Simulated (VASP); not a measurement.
# CeNiC2 with rev-vdW-DF2 + U: from relaxation to properties, part 2 of 13

Wanted: the relaxed cell of CeNiC2 and its properties. The start is a computed cell from the Materials Project.

VASP 6.6.1, plane waves and PAW; the level of theory is named at each step.

So far: Set-up; Magnetic order: ferromagnetic.

## (2) Magnetic order: ferromagnetic (continued)

Level of this step: rev-vdW-DF2, DFT+U (Ce f 7 eV, Ni d 3 eV), spin-polarised from a ferromagnetic start; plane waves and PAW (Ce, Ni, C) (VASP).

OUTCAR, selected parts (step 2):

```text
ion  position               nearest neighbor table
   1  0.000  0.993  0.993-   2 3.04   2 3.04   2 3.04   2 3.04   2 3.07   2 3.07
   2  0.500  0.599  0.599-   4 1.95   3 1.95   3 2.00   4 2.00   1 3.04   1 3.04   1 3.04   1 3.04
                             1 3.07   1 3.07
   3  0.500  0.442  0.137-   4 1.38   2 1.95   2 2.00
   4  0.500  0.137  0.442-   3 1.38   2 1.95   2 2.00

  LATTYP: Found a base centered orthorhombic cell.
 ALAT       =     4.5089671384
 B/A-ratio  =     1.3437371061
 C/A-ratio  =     0.8567523097

 Subroutine GETGRP returns: Found  4 space group operations
 (whereof  4 operations were pure point group operations)

The static configuration has the point symmetry C_2v.

 Found     52 irreducible k-points:

   k-points           NKPTS =     52   k-points in BZ     NKDIM =     52   number of bands    NBANDS=     25

   dimension x,y,z NGX =    30 NGY =   28 NGZ =   28
   dimension x,y,z NGXF=    60 NGYF=   56 NGZF=   56

   ENCUT  =  520.0 eV  38.22 Ry    6.18 a.u.   7.18  7.02  7.02*2*pi/ulx,y,z

   NELECT =      30.0000    total number of electrons

 k-points in reciprocal lattice and weights: Automatic mesh
   0.00000000  0.00000000  0.00000000       0.005
   0.16666667  0.00000000  0.00000000       0.009
   0.33333333  0.00000000  0.00000000       0.009
   0.50000000  0.00000000  0.00000000       0.005
   0.00000000  0.16666667 -0.00000000       0.019
   0.16666667  0.16666667 -0.00000000       0.037
   0.33333333  0.16666667 -0.00000000       0.037
   0.50000000  0.16666667 -0.00000000       0.019
   0.00000000  0.33333333 -0.00000000       0.019
[...]
0.33333333  0.50000000  0.50000000       0.009
   0.50000000  0.50000000  0.50000000       0.005

atom =   1  type =  1  l = 3

 onsite density matrix

spin component  1

  0.0103  0.0000 -0.0010  0.0000  0.0000  0.0000  0.0000
  0.0000  0.3445  0.0000  0.0000  0.0000  0.0000  0.0000
 -0.0010  0.0000  0.0059  0.0000  0.0000  0.0000  0.0000
  0.0000  0.0000  0.0000  0.0072  0.0000 -0.0025  0.0000
  0.0000  0.0000  0.0000  0.0000  0.0143  0.0000  0.0047
  0.0000  0.0000  0.0000 -0.0025  0.0000  0.0075  0.0000
  0.0000  0.0000  0.0000  0.0000  0.0047  0.0000  0.0107

spin component  2

  0.0103  0.0000 -0.0010  0.0000  0.0000  0.0000  0.0000
  0.0000  0.3446  0.0000  0.0000  0.0000  0.0000  0.0000
 -0.0010  0.0000  0.0059  0.0000  0.0000  0.0000  0.0000
  0.0000  0.0000  0.0000  0.0071  0.0000 -0.0025  0.0000
  0.0000  0.0000  0.0000  0.0000  0.0142  0.0000  0.0046
  0.0000  0.0000  0.0000 -0.0025  0.0000  0.0075  0.0000
  0.0000  0.0000  0.0000  0.0000  0.0046  0.0000  0.0107

 occupancies and eigenvectors

  o =  0.0048  v =  0.0000  0.0000  0.0000  0.0000  0.0000  0.0000  0.0000  0.0000  0.0000  0.0000 -0.7326  0.0000 -0.6806  0.0000      0.0000  0.0000  0.0000  0.0000  0.0000  0.0000  0.0000  0.0000  0.0000  0.0000  0.0000  0.0000  0.0000  0.0000
  o =  0.0049  v =  0.0000  0.0000  0.0000 -0.7329  0.0000 -0.6803  0.0000  0.0000  0.0000  0.0000  0.0000  0.0000  0.0000  0.0000      0.0000  0.0000  0.0000  0.0000  0.0000  0.0000  0.0000  0.0000  0.0000  0.0000  0.0000  0.0000  0.0000  0.0000
  o =  0.0056  v =  0.0000  0.0000  0.0000  0.0000  0.0000  0.0000  0.0000 -0.2040  0.0000 -0.9790  0.0000  0.0000  0.0000  0.0000      0.0000  0.0000  0.0000  0.0000  0.0000  0.0000  0.0000  0.0000  0.0000  0.0000  0.0000  0.0000  0.0000  0.0000
  o =  0.0057  v = -0.2047  0.0000 -0.9788  0.0000  0.0000  0.0000  0.0000  0.0000  0.0000  0.0000  0.0000  0.0000  0.0000  0.0000      0.0000  0.0000  0.0000  0.0000  0.0000  0.0000  0.0000  0.0000  0.0000  0.0000  0.0000  0.0000  0.0000  0.0000
  o =  0.0075  v =  0.0000  0.0000  0.0000  0.0000  0.0000  0.0000  0.0000  0.0000  0.0000  0.0000  0.0000  0.5668  0.0000 -0.8239      0.0000  0.0000  0.0000  0.0000  0.0000  0.0000  0.0000  0.0000  0.0000  0.0000  0.0000  0.0000  0.0000  0.0000
  o =  0.0075  v =  0.0000  0.0000  0.0000  0.0000  0.5683  0.0000 -0.8228  0.0000  0.0000  0.0000  0.0000  0.0000  0.0000  0.0000      0.0000  0.0000  0.0000  0.0000  0.0000  0.0000  0.0000  0.0000  0.0000  0.0000  0.0000  0.0000  0.0000  0.0000
  o =  0.0098  v =  0.0000  0.0000  0.0000  0.0000  0.0000  0.0000  0.0000  0.0000  0.0000  0.0000 -0.6806  0.0000  0.7326  0.0000      0.0000  0.0000  0.0000  0.0000  0.0000  0.0000  0.0000  0.0000  0.0000  0.0000  0.0000  0.0000  0.0000  0.0000
  o =  0.0098  v =  0.0000  0.0000  0.0000 -0.6803  0.0000  0.7329  0.0000  0.0000  0.0000  0.0000  0.0000  0.0000  0.0000  0.0000      0.0000  0.0000  0.0000  0.0000  0.0000  0.0000  0.0000  0.0000  0.0000  0.0000  0.0000  0.0000  0.0000  0.0000
  o =  0.0105  v =  0.0000  0.0000  0.0000  0.0000  0.0000  0.0000  0.0000 -0.9790  0.0000  0.2040  0.0000  0.0000  0.0000  0.0000      0.0000  0.0000  0.0000  0.0000  0.0000  0.0000  0.0000  0.0000  0.0000  0.0000  0.0000  0.0000  0.0000  0.0000
  o =  0.0105  v = -0.9788  0.0000  0.2047  0.0000  0.0000  0.0000  0.0000  0.0000  0.0000  0.0000  0.0000  0.0000  0.0000  0.0000      0.0000  0.0000  0.0000  0.0000  0.0000  0.0000  0.0000  0.0000  0.0000  0.0000  0.0000  0.0000  0.0000  0.0000
  o =  0.0174  v =  0.0000  0.0000  0.0000  0.0000  0.0000  0.0000  0.0000  0.0000  0.0000  0.0000  0.0000 -0.8239  0.0000 -0.5668      0.0000  0.0000  0.0000  0.0000  0.0000  0.0000  0.0000  0.0000  0.0000  0.0000  0.0000  0.0000  0.0000  0.0000
  o =  0.0175  v =  0.0000  0.0000  0.0000  0.0000 -0.8228  0.0000 -0.5683  0.0000  0.0000  0.0000  0.0000  0.0000  0.0000  0.0000      0.0000  0.0000  0.0000  0.0000  0.0000  0.0000  0.0000  0.0000  0.0000  0.0000  0.0000  0.0000  0.0000  0.0000
  o =  0.3445  v =  0.0000  1.0000  0.0000  0.0000  0.0000  0.0000  0.0000  0.0000  0.0000  0.0000  0.0000  0.0000  0.0000  0.0000      0.0000  0.0000  0.0000  0.0000  0.0000  0.0000  0.0000  0.0000  0.0000  0.0000  0.0000  0.0000  0.0000  0.0000
  o =  0.3446  v =  0.0000  0.0000  0.0000  0.0000  0.0000  0.0000  0.0000  0.0000  1.0000  0.0000  0.0000  0.0000  0.0000  0.0000      0.0000  0.0000  0.0000  0.0000  0.0000  0.0000  0.0000  0.0000  0.0000  0.0000  0.0000  0.0000  0.0000  0.0000

atom =   2  type =  2  l = 2

 onsite density matrix

spin component  1

  0.8820  0.0000  0.0000  0.0000  0.0000
  0.0000  0.7531  0.0000  0.0000  0.0000
  0.0000  0.0000  0.8698  0.0000  0.0245
  0.0000  0.0000  0.0000  0.9273  0.0000
  0.0000  0.0000  0.0245  0.0000  0.8685

spin component  2

  0.8820  0.0000  0.0000  0.0000  0.0000
  0.0000  0.7528  0.0000  0.0000  0.0000
  0.0000  0.0000  0.8698  0.0000  0.0246
  0.0000  0.0000  0.0000  0.9273  0.0000
  0.0000  0.0000  0.0246  0.0000  0.8685

 occupancies and eigenvectors

  o =  0.7528  v =  0.0000  0.0000  0.0000  0.0000  0.0000  0.0000  1.0000  0.0000  0.0000  0.0000      0.0000  0.0000  0.0000  0.0000  0.0000  0.0000  0.0000  0.0000  0.0000  0.0000
  o =  0.7531  v =  0.0000  1.0000  0.0000  0.0000  0.0000  0.0000  0.0000  0.0000  0.0000  0.0000      0.0000  0.0000  0.0000  0.0000  0.0000  0.0000  0.0000  0.0000  0.0000  0.0000
  o =  0.8446  v =  0.0000  0.0000  0.0000  0.0000  0.0000  0.0000  0.0000 -0.6980  0.0000  0.7161      0.0000  0.0000  0.0000  0.0000  0.0000  0.0000  0.0000  0.0000  0.0000  0.0000
  o =  0.8447  v =  0.0000  0.0000 -0.6979  0.0000  0.7162  0.0000  0.0000  0.0000  0.0000  0.0000      0.0000  0.0000  0.0000  0.0000  0.0000  0.0000  0.0000  0.0000  0.0000  0.0000
  o =  0.8820  v =  1.0000  0.0000  0.0000  0.0000  0.0000  0.0000  0.0000  0.0000  0.0000  0.0000      0.0000  0.0000  0.0000  0.0000  0.0000  0.0000  0.0000  0.0000  0.0000  0.0000
  o =  0.8820  v =  0.0000  0.0000  0.0000  0.0000  0.0000  1.0000  0.0000  0.0000  0.0000  0.0000      0.0000  0.0000  0.0000  0.0000  0.0000  0.0000  0.0000  0.0000  0.0000  0.0000
  o =  0.8937  v =  0.0000  0.0000  0.7162  0.0000  0.6979  0.0000  0.0000  0.0000  0.0000  0.0000      0.0000  0.0000  0.0000  0.0000  0.0000  0.0000  0.0000  0.0000  0.0000  0.0000
  o =  0.8937  v =  0.0000  0.0000  0.0000  0.0000  0.0000  0.0000  0.0000 -0.7161  0.0000 -0.6980      0.0000  0.0000  0.0000  0.0000  0.0000  0.0000  0.0000  0.0000  0.0000  0.0000
  o =  0.9273  v =  0.0000  0.0000  0.0000  0.0000  0.0000  0.0000  0.0000  0.0000 -1.0000  0.0000      0.0000  0.0000  0.0000  0.0000  0.0000  0.0000  0.0000  0.0000  0.0000  0.0000
  o =  0.9273  v =  0.0000  0.0000  0.0000 -1.0000  0.0000  0.0000  0.0000  0.0000  0.0000  0.0000      0.0000  0.0000  0.0000  0.0000  0.0000  0.0000  0.0000  0.0000  0.0000  0.0000

 average (electrostatic) potential at core
       1 -76.8712       2 -82.3431       3 -46.5327       4 -46.5327

 E-fermi :   8.6971

 spin component 1
 k-point     1 :       0.0000    0.0000    0.0000
  band No.  band energies     occupation
    ...
     12       5.9818      1.00000
     13       6.9324      1.00000
     14       7.3883      1.00000
     15       8.2954      1.00000
     16       8.6866      0.61725
     17       9.1824      0.00000
     18      10.6468      0.00000
     19      10.9256      0.00000
     20      11.0233      0.00000
     21      11.0754      0.00000
    ...

 k-point     2 :       0.1667    0.0000    0.0000
  band No.  band energies     occupation
    ...
     11       5.6519      1.00000
     12       5.9725      1.00000
     13       6.6652      1.00000
     14       7.4771      1.00000
     15       8.2536      1.00000
     16       8.8935      0.00000
     17       8.9714      0.00000
     18      10.2611      0.00000
     19      10.5942      0.00000
     20      10.9113      0.00000
    ...

 k-point     3 :       0.3333    0.0000    0.0000
  band No.  band energies     occupation
    ...
     12       6.2950      1.00000
     13       6.3529      1.00000
     14       7.6646      1.00000
     15       8.0275      1.00000
     16       8.5306      1.00000
     17       9.5103      0.00000
     18       9.5859      0.00000
     19      10.5346      0.00000
     20      10.9004      0.00000
     21      10.9525      0.00000
    ...

 k-point     4 :       0.5000    0.0000    0.0000
  band No.  band energies     occupation
    ...
     12       6.2104      1.00000
     13       6.5765      1.00000
     14       7.7661      1.00000
     15       7.7845      1.00000
     16       8.4491      1.00000
     17       9.4143      0.00000
     18       9.6853      0.00000
     19      10.6361      0.00000
     20      10.8736      0.00000
     21      10.9477      0.00000
    ...

 k-point     5 :       0.0000    0.1667   -0.0000
  band No.  band energies     occupation
    ...
     11       5.7290      1.00000
     12       6.0183      1.00000
     13       6.3675      1.00000
     14       7.1779      1.00000
     15       8.3812      1.00000
     16       8.7288      0.18531
     17       9.6022      0.00000
     18      10.6319      0.00000
     19      10.7211      0.00000
     20      10.9484      0.00000
    ...

 k-point     6 :       0.1667    0.1667   -0.0000
  band No.  band energies     occupation
    ...
     11       5.7076      1.00000
     12       6.0158      1.00000
     13       6.3073      1.00000
     14       7.2676      1.00000
     15       8.2736      1.00000
     16       8.9002      0.00000
     17       9.4361      0.00000
     18      10.3143      0.00000
     19      10.6829      0.00000
     20      10.9085      0.00000
    ...

Total vdW correction in eV:      4.2250013

  Total       -0.9650569     -0.4458988     -1.1232484      0.0000000      0.0000000      0.0000000
  in kB      -29.3016920    -13.5386720    -34.1048045      0.0000000      0.0000000      0.0000000
  external PRESSURE =     -25.6483895 kB  Pullay stress =       0.0000000 kB

  energy-cutoff  :      520.00
  volume of cell :       52.77
      direct lattice vectors                 reciprocal lattice vectors
     3.863068010  0.000000000  0.000000000     0.258861609  0.000000000  0.000000000
     0.000000000  2.254483569  3.029433227     0.000000000  0.221780281  0.165047374
     0.000000000 -2.254483569  3.029433227     0.000000000 -0.221780281  0.165047374

 POSITION                                       TOTAL-FORCE (eV/Angst)
 -----------------------------------------------------------------------------------
      0.00000      0.00000      6.01861         0.000000      0.000000      0.007365
      1.93153      0.00000      3.62867         0.000000      0.000000     -0.119641
      1.93153      0.68826      1.75508         0.000000      0.306055      0.056138
      1.93153     -0.68826      1.75508         0.000000     -0.306055      0.056138
 -----------------------------------------------------------------------------------
    total drift:                                0.000000      0.000001      0.000756

  FREE ENERGIE OF THE ION-ELECTRON SYSTEM (eV)
  ---------------------------------------------------
  free  energy   TOTEN  =       -20.0547427322 eV

  energy  without entropy=      -20.0488017759  energy(sigma->0) =      -20.05177225

Total vdW correction in eV:      4.2250162

 total charge
# of ion       s       p       d       f       tot
--------------------------------------------------
    1        2.013   5.737   0.955   0.796   9.500
    2        0.508   0.677   8.566   0.000   9.751
    3        0.871   1.579   0.000   0.000   2.449
    4        0.871   1.579   0.000   0.000   2.449
--------------------------------------------------
tot          4.262   9.571   9.521   0.796  24.150

 magnetization (x)
# of ion       s       p       d       f       tot
--------------------------------------------------
    1       -0.000  -0.000   0.000  -0.000  -0.000
    2       -0.000   0.000   0.000   0.000   0.000
    3        0.000  -0.000   0.000   0.000  -0.000
    4        0.000  -0.000   0.000   0.000  -0.000
--------------------------------------------------
tot         -0.000  -0.000   0.000  -0.000   0.000

[... 6 further parts left out ...]
```

The k-mesh is coarse for a metal. DFT+U on an f shell has many metastable occupations, and no search among them was made. A U on the itinerant d states of such a compound is hard to justify; it moves the bands at the Fermi level. The PAW data sets were made with PBE, which is usual practice but a small mismatch for other functionals. At this level the cell is under a tension of 2.6 GPa, so at these settings it is away from equilibrium.

This step gave:

```
SCF cycles                                        : 29
electrons                                         : 30
bands                                             : 25
irreducible k-points                              : 52
symmetry operations                               : 4
free energy (TOTEN)                               : -20.05 eV
energy at zero smearing                           : -20.05 eV
Fermi energy                                      : 8.697 eV
pressure                                          : -2.565 GPa
moment of the cell, from the last line of the log : 0 μB
metallic                                          : yes
```

The spin moment in the PAW sphere vanishes on all atoms.

Force by atom:

```tsv
atom	x (eV/Å)	y (eV/Å)	z (eV/Å)	size
Ce1	0.000	0.000	0.007	0.007
Ni2	0.000	0.000	-0.120	0.120
C3	0.000	0.306	0.056	0.311
C4	0.000	-0.306	0.056	0.311
```

The moments fall under 0.1 μB, and the mesh shows no gap.

Measured cost of this study's runs, whether or not they are used above (VASP, rev-vdW-DF2+U, spin-polarised, CeNiC2, 4 atoms, cutoff 520 eV), all on 8 MPI ranks of AMD EPYC 9R45 (Zen 5), shared host:

| run | k-mesh | runs | wall time |
| --- | --- | --- | --- |
| SCF | 6×6×6 | 2 | 71 to 84 s each |
| cell relaxation | 5×5×5 | 2 | 98 s to 4.8 min each |
| SCF | 5×5×5 | 8 | 26 to 62 s each |
| SCF and bands | 5×5×5 | 1 | 78 s |
| SCF and DOS | 8×8×8 | 1 | 89 s |
| SCF and optical response | 8×8×8 | 1 | 1.7 min |

[end of part 2 of 13]

[Lines on the potential files, build, host, timing and source positions are cut from VASP's logs without a mark.]

[Logs are printed without paths, hosts, clocks, repeated set-up lines and the standing remarks that a program may print on its own settings, such as how far it seeks lower states.]

[Hosts, paths, dates, database ids (printed as entryN), source tags and the programs' standing remarks are cut or masked in the printed files.]

[A measured line is paired with the nearest computed mode of its activity, which favours agreement.]

[In band tables of VASP the shares of atoms and orbitals are scaled to a sum of 1 inside the atoms' spheres.]
